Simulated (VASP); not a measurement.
# LiGaIr (P6_3/mmc) in VASP: further runs

The runs below take LiGaIr through single point, with PBEsol.

Everything below comes from runs of VASP 6.6.1. Logs are shortened: lines on timing, memory, paths and dates and some standing lists are left out, and cuts for length are marked.

## 1. The cell of the first run

The structure is hexagonal, space group P6_3/mmc (No. 194). The conventional cell has a = 4.041 Å, b = 4.041 Å, c = 5.445 Å, α = 90.00°, β = 90.00°, γ = 120.00°. Within 3.1 Å of Li (site symmetry -6m2) lie 5 Ga at 2.33 to 2.72 Å and 6 Ir at 2.70 Å. Ga (site symmetry -6m2) has 5 Li at 2.33 to 2.72 Å and 6 Ir at 2.70 Å within 3.1 Å. Ir (site symmetry -3m) has 6 Li at 2.70 Å and 6 Ga at 2.70 Å and 2 Ir at 2.72 Å within 3.6 Å.

## 2. Single point, PBEsol

Contents of INCAR:

```
SYSTEM = LiGaIr
PREC = Accurate
ENCUT = 750
EDIFF = 1E-6
ISMEAR = 1
SIGMA = 0.1
LREAL = .False.
LASPH = .True.
NELM = 120
ALGO = Normal
ISIF = 2
LWAVE = .False.
LCHARG = .False.
GGA = PS
NBANDS = 34
GGA_COMPAT = .False.
```

Contents of KPOINTS:

```
Automatic mesh
0
Gamma
  2 2 2
  0 0 0
```

Contents of POSCAR:

```
LiGaIr
1.0
    4.0406110000      0.0000000000      0.0000000000
   -2.0203055000      3.4992717728      0.0000000000
    0.0000000000      0.0000000000      5.4452980000
Li Ga Ir
2 2 2
Direct
    0.3333333333      0.6666666667      0.7500000000
    0.6666666667      0.3333333333      0.2500000000
    0.3333333333      0.6666666667      0.2500000000
    0.6666666667      0.3333333333      0.7500000000
    0.0000000000      0.0000000000      0.0000000000
    0.0000000000      0.0000000000      0.5000000000
```

Potentials or basis: VASP PAW PBE potentials, release 64 (Li_sv, Ga_d, Ir).

On the command line:

```
$ cat potpaw_PBE.64/Li_sv/POTCAR potpaw_PBE.64/Ga_d/POTCAR potpaw_PBE.64/Ir/POTCAR > POTCAR
$ mpirun -np 1 vasp_std > vasp.out
```

OUTCAR:

```text
SYSTEM = LiGaIr
   PREC = Accurate
   ENCUT = 750
   EDIFF = 1E-6
   ISMEAR = 1
   LREAL = .False.
   LASPH = .True.
   NELM = 120
   ISIF = 2
   GGA = PS

 ion  position               nearest neighbor table
   1  0.333  0.667  0.750-   4 2.33   4 2.33   4 2.33   6 2.70   5 2.70   6 2.70   5 2.70   6 2.70
                             5 2.70   3 2.72   3 2.72
   2  0.667  0.333  0.250-   3 2.33   3 2.33   3 2.33   6 2.70   5 2.70   5 2.70   6 2.70   5 2.70
                             6 2.70   4 2.72   4 2.72
   3  0.333  0.667  0.250-   2 2.33   2 2.33   2 2.33   6 2.70   5 2.70   6 2.70   5 2.70   6 2.70
                             5 2.70   1 2.72   1 2.72
   4  0.667  0.333  0.750-   1 2.33   1 2.33   1 2.33   6 2.70   5 2.70   5 2.70   6 2.70   5 2.70
                             6 2.70   2 2.72   2 2.72
   5  0.000  0.000  0.000-   1 2.70   2 2.70   3 2.70   4 2.70   1 2.70   3 2.70   2 2.70   4 2.70
                             2 2.70   4 2.70   1 2.70   3 2.70   6 2.72   6 2.72
   6  0.000  0.000  0.500-   1 2.70   2 2.70   3 2.70   4 2.70   1 2.70   3 2.70   2 2.70   4 2.70
                             2 2.70   4 2.70   1 2.70   3 2.70   5 2.72   5 2.72

  LATTYP: Found a hexagonal cell.
 ALAT       =     4.0406110000
 C/A-ratio  =     1.3476422254

  Lattice vectors:

 A1 = (   4.0406110000,   0.0000000000,   0.0000000000)
 A2 = (  -2.0203055000,   3.4992717728,   0.0000000000)
 A3 = (   0.0000000000,   0.0000000000,   5.4452980000)

Analysis of symmetry for initial positions (statically):
=====================================================================
 Subroutine PRICEL returns:
 Original cell was already a primitive cell.

 Routine SETGRP: Setting up the symmetry group for a
 hexagonal supercell.

 Subroutine GETGRP returns: Found 24 space group operations
 (whereof 12 operations were pure point group operations)
 out of a pool of 24 trial point group operations.

The static configuration has the point symmetry D_3d.
 The point group associated with its full space group is D_6h.

Analysis of symmetry for dynamics (positions and initial velocities):
=====================================================================
 Subroutine PRICEL returns:
 Original cell was already a primitive cell.

 Routine SETGRP: Setting up the symmetry group for a
 hexagonal supercell.

 Subroutine GETGRP returns: Found 24 space group operations
 (whereof 12 operations were pure point group operations)
 out of a pool of 24 trial point group operations.

The dynamic configuration has the point symmetry D_3d.
[... 90 lines left out ...]
   NSW    =      0    number of steps for IOM
   IBRION =     -1    ionic relax: 0-MD 1-quasi-New 2-CG
   NFREE  =      0    steps in history (QN), initial steepest desc. (CG)
   ISIF   =      2    stress and relaxation
   ISYM   =      2    0-nonsym 1-usesym 2-fastsym
   POTIM  = 0.5000    time-step for ionic-motion
   TEBEG  =    0.0;   TEEND  =   0.0 temperature during run
   PSTRESS=    0.0 pullay stress
   NELECT =      50.0000    total number of electrons
   NUPDOWN=      -1.0000    fix difference up-down
   EMIN   =  10.00;   EMAX   =-10.00  energy-range for DOS
   EFERMI =   0.00;   METHOD = LEGACY
   ISMEAR =     1;   SIGMA  =   0.10  broadening in eV -4-tet -1-fermi 0-gaus
   EFERMI_NEDOS =   21; number of points for ismear=-14 and -15
   IALGO  =     38    algorithm
   IMIX   =      4    mixing-type and parameters
     AMIX     =   0.40;   BMIX     =  1.00
     AMIX_MAG =   1.60;   BMIX_MAG =  1.00
  volume/ion in A,a.u.               =      12.83        86.59
  Fermi-wavevector in a.u.,A,eV,Ry     =   1.417695  2.679054 27.345781  2.009858
  Thomas-Fermi vector in A             =   2.538898
   LORBIT       =      0    0 simple, 1 ext, 2 COOP (PROOUT), +10 PAW based schemes
   GGA     = PS    functional components
   LHFCALC =     F    Hartree Fock is set to
   AEXX    =    0.0000 exact exchange contribution
   IVDW    =     0    specifies the selected vdW correction
   LEPSILON=     F    determine dielectric tensor
   LRPA    =     F    only Hartree local field effects (RPA)
 non-spin polarized calculation
 Methfessel and Paxton  Order N= 1 SIGMA  =   0.10
  energy-cutoff  :      750.00
  volume of cell :       76.99
 maximum number of plane-waves:      3614
   NGX = 19   NGY = 19   NGZ = 25

 number of electron      50.0000008 magnetization

 Free energy of the ion-electron system (eV)
  ---------------------------------------------------
  ext. energy  EPLUGINS =         0.00000000
  ---------------------------------------------------
  free energy    TOTEN  =       -32.58883078 eV

  energy without entropy =      -32.57402744  energy(sigma->0) =      -32.58389633

 E-fermi :   5.8540     XC(G=0): -12.2851

 val. band max:        5.8066187474   @ k =   0.5000   0.0000   0.0000
 cond. band min:       5.8565550100   @ k =   0.5000   0.0000   0.0000
 fundamental gap:      0.0499362626
 Fermi energy:         5.8540016388

 k-point     1 :       0.0000    0.0000    0.0000
  band No.  band energies     occupation
      1     -37.4493      2.00000
      2     -37.4441      2.00000
      3      -7.6537      2.00000
      4      -7.6537      2.00000
      5      -7.6241      2.00000
      6      -7.6241      2.00000
[... 137 lines left out ...]
     33      15.2966      0.00000
     34      15.2966      0.00000

------------------------ aborting loop because EDIFF is reached ----------------------------------------

  FORCE on cell =-STRESS in cart. coord.  units (eV):
  Direction    XX          YY          ZZ          XY          YZ          ZX
  --------------------------------------------------------------------------------------
  -------------------------------------------------------------------------------------
  Total        3.2630286      3.2630286    -12.4278759     -0.0000000      0.0000000      0.0000000
  in kB       67.9023958     67.9023958   -258.6194133     -0.0000000      0.0000000      0.0000000
  external PRESSURE =     -40.9382072 kB  Pullay stress =       0.0000000 kB

 VOLUME and BASIS-vectors are now :
 -----------------------------------------------------------------------------
  energy-cutoff  :      750.00
  volume of cell :       76.99
      direct lattice vectors                 reciprocal lattice vectors
     4.040611000  0.000000000  0.000000000     0.247487323  0.142886873  0.000000000
    -2.020305500  3.499271773  0.000000000     0.000000000  0.285773745  0.000000000
     0.000000000  0.000000000  5.445298000     0.000000000  0.000000000  0.183644678

 POSITION                                       TOTAL-FORCE (eV/Angst)
 -----------------------------------------------------------------------------------
     -0.00000      2.33285      4.08397        -0.000000      0.000000      0.000000
      2.02031      1.16642      1.36132        -0.000000     -0.000000      0.000000
     -0.00000      2.33285      1.36132         0.000000     -0.000000      0.000000
      2.02031      1.16642      4.08397         0.000000      0.000000      0.000000
      0.00000      0.00000      0.00000         0.000000     -0.000000      0.000000
      0.00000      0.00000      2.72265        -0.000000     -0.000000      0.000000
 -----------------------------------------------------------------------------------
    total drift:                               -0.000000      0.000000     -0.000000

  FREE ENERGIE OF THE ION-ELECTRON SYSTEM (eV)
  ---------------------------------------------------
  free  energy   TOTEN  =       -32.5888307802 eV

  energy  without entropy=      -32.5740274403  energy(sigma->0) =      -32.58389633
```

OSZICAR:

```text
N       E                     dE             d eps       ncg     rms          rms(c)
DAV:   1     0.537931624069E+03    0.53793E+03   -0.27496E+04   280   0.293E+03
DAV:   2     0.434100259366E+02   -0.49452E+03   -0.47044E+03   272   0.686E+02
DAV:   3    -0.262158865734E+02   -0.69626E+02   -0.65547E+02   310   0.198E+02
DAV:   4    -0.349775691886E+02   -0.87617E+01   -0.86614E+01   504   0.490E+01
DAV:   5    -0.353576613947E+02   -0.38009E+00   -0.37786E+00   368   0.100E+01    0.164E+01
DAV:   6    -0.328426929682E+02    0.25150E+01   -0.75361E+00   374   0.218E+01    0.234E+00
DAV:   7    -0.326608082738E+02    0.18188E+00   -0.59682E-01   358   0.866E+00    0.191E+00
DAV:   8    -0.325945297440E+02    0.66279E-01   -0.15611E-01   348   0.198E+00    0.336E-01
DAV:   9    -0.325899822513E+02    0.45475E-02   -0.12346E-02   348   0.808E-01    0.157E-01
DAV:  10    -0.325888551783E+02    0.11271E-02   -0.14866E-03   406   0.276E-01    0.834E-02
DAV:  11    -0.325888282143E+02    0.26964E-04   -0.29071E-04   370   0.858E-02    0.252E-02
DAV:  12    -0.325888304550E+02   -0.22407E-05   -0.29936E-05   438   0.358E-02    0.618E-03
DAV:  13    -0.325888307802E+02   -0.32522E-06   -0.13206E-06   206   0.101E-02
   1 F= -.32588831E+02 E0= -.32583896E+02  d E =-.148033E-01
```

Wall time 25 s (1 thread of Intel Xeon Platinum 8259CL at 2.50GHz (Skylake/Cascade Lake), shared host); peak memory 0.24 GiB.

Results:

```
Free energy            : -32.5888 eV
Pressure               : -4.1 GPa
Band gap on the k mesh : zero (bands 25 and 26 overlap by 4.25 eV)
```

Caveat: the k points lie up to 0.90 Å⁻¹ apart, too coarse for converged energies and pressures of a metal; the PAW data sets were made with another functional, which shifts forces and pressure a little; spin-orbit coupling is left out, which moves the levels of the heavy elements.

## 3. Single point, PBEsol

Contents of INCAR:

```
PREC = Accurate ; ENCUT = 750
EDIFF = 1E-6 ; ISMEAR = 1
SIGMA = 0.1 ; LREAL = F
LASPH = T ; NELM = 120
ALGO = Normal ; ISIF = 2
LWAVE = F ; LCHARG = F
GGA = PS ; NBANDS = 34
GGA_COMPAT = F
```

Contents of KPOINTS:

```
Automatic mesh
0
Gamma
  3 3 2
```

POSCAR is that of step 2.

Potentials or basis: VASP PAW PBE potentials, release 64 (Li_sv, Ga_d, Ir).

On the command line:

```
$ cat potpaw_PBE.64/Li_sv/POTCAR potpaw_PBE.64/Ga_d/POTCAR potpaw_PBE.64/Ir/POTCAR > POTCAR
$ mpirun -np 1 vasp_std > vasp.out
```

Wall time 31 s (1 thread of Intel Xeon Platinum 8259CL at 2.50GHz (Skylake/Cascade Lake), shared host); peak memory 0.25 GiB.

The run converged. Its results:

- Free energy: -32.3200 eV
- Pressure: -1.0 GPa
- Band gap on the k mesh: zero (bands 25 and 26 overlap by 3.09 eV)

Stress tensor (GPa, compression positive):
```
-0.77  0.00  0.00
 0.00 -0.77  0.00
 0.00  0.00 -1.47
```

Levels at points of the mesh, in eV from the Fermi level:
```
           k point  band 21  band 22  band 23  band 24  band 25  band 26  band 27  band 28  band 29  band 30
(0.00, 0.00, 0.00)    -2.06    -2.06    -0.28    -0.28     2.61     2.61     3.03     4.69     4.69     4.99
(0.00, 0.00, 0.50)    -2.35    -2.35    -2.35    -2.35     1.82     1.82     4.90     4.90     4.90     4.90
```

Caveat: the k points lie up to 0.60 Å⁻¹ apart, too coarse for converged energies and pressures of a metal; the PAW data sets were made with another functional, which shifts forces and pressure a little; spin-orbit coupling is left out, which moves the levels of the heavy elements.
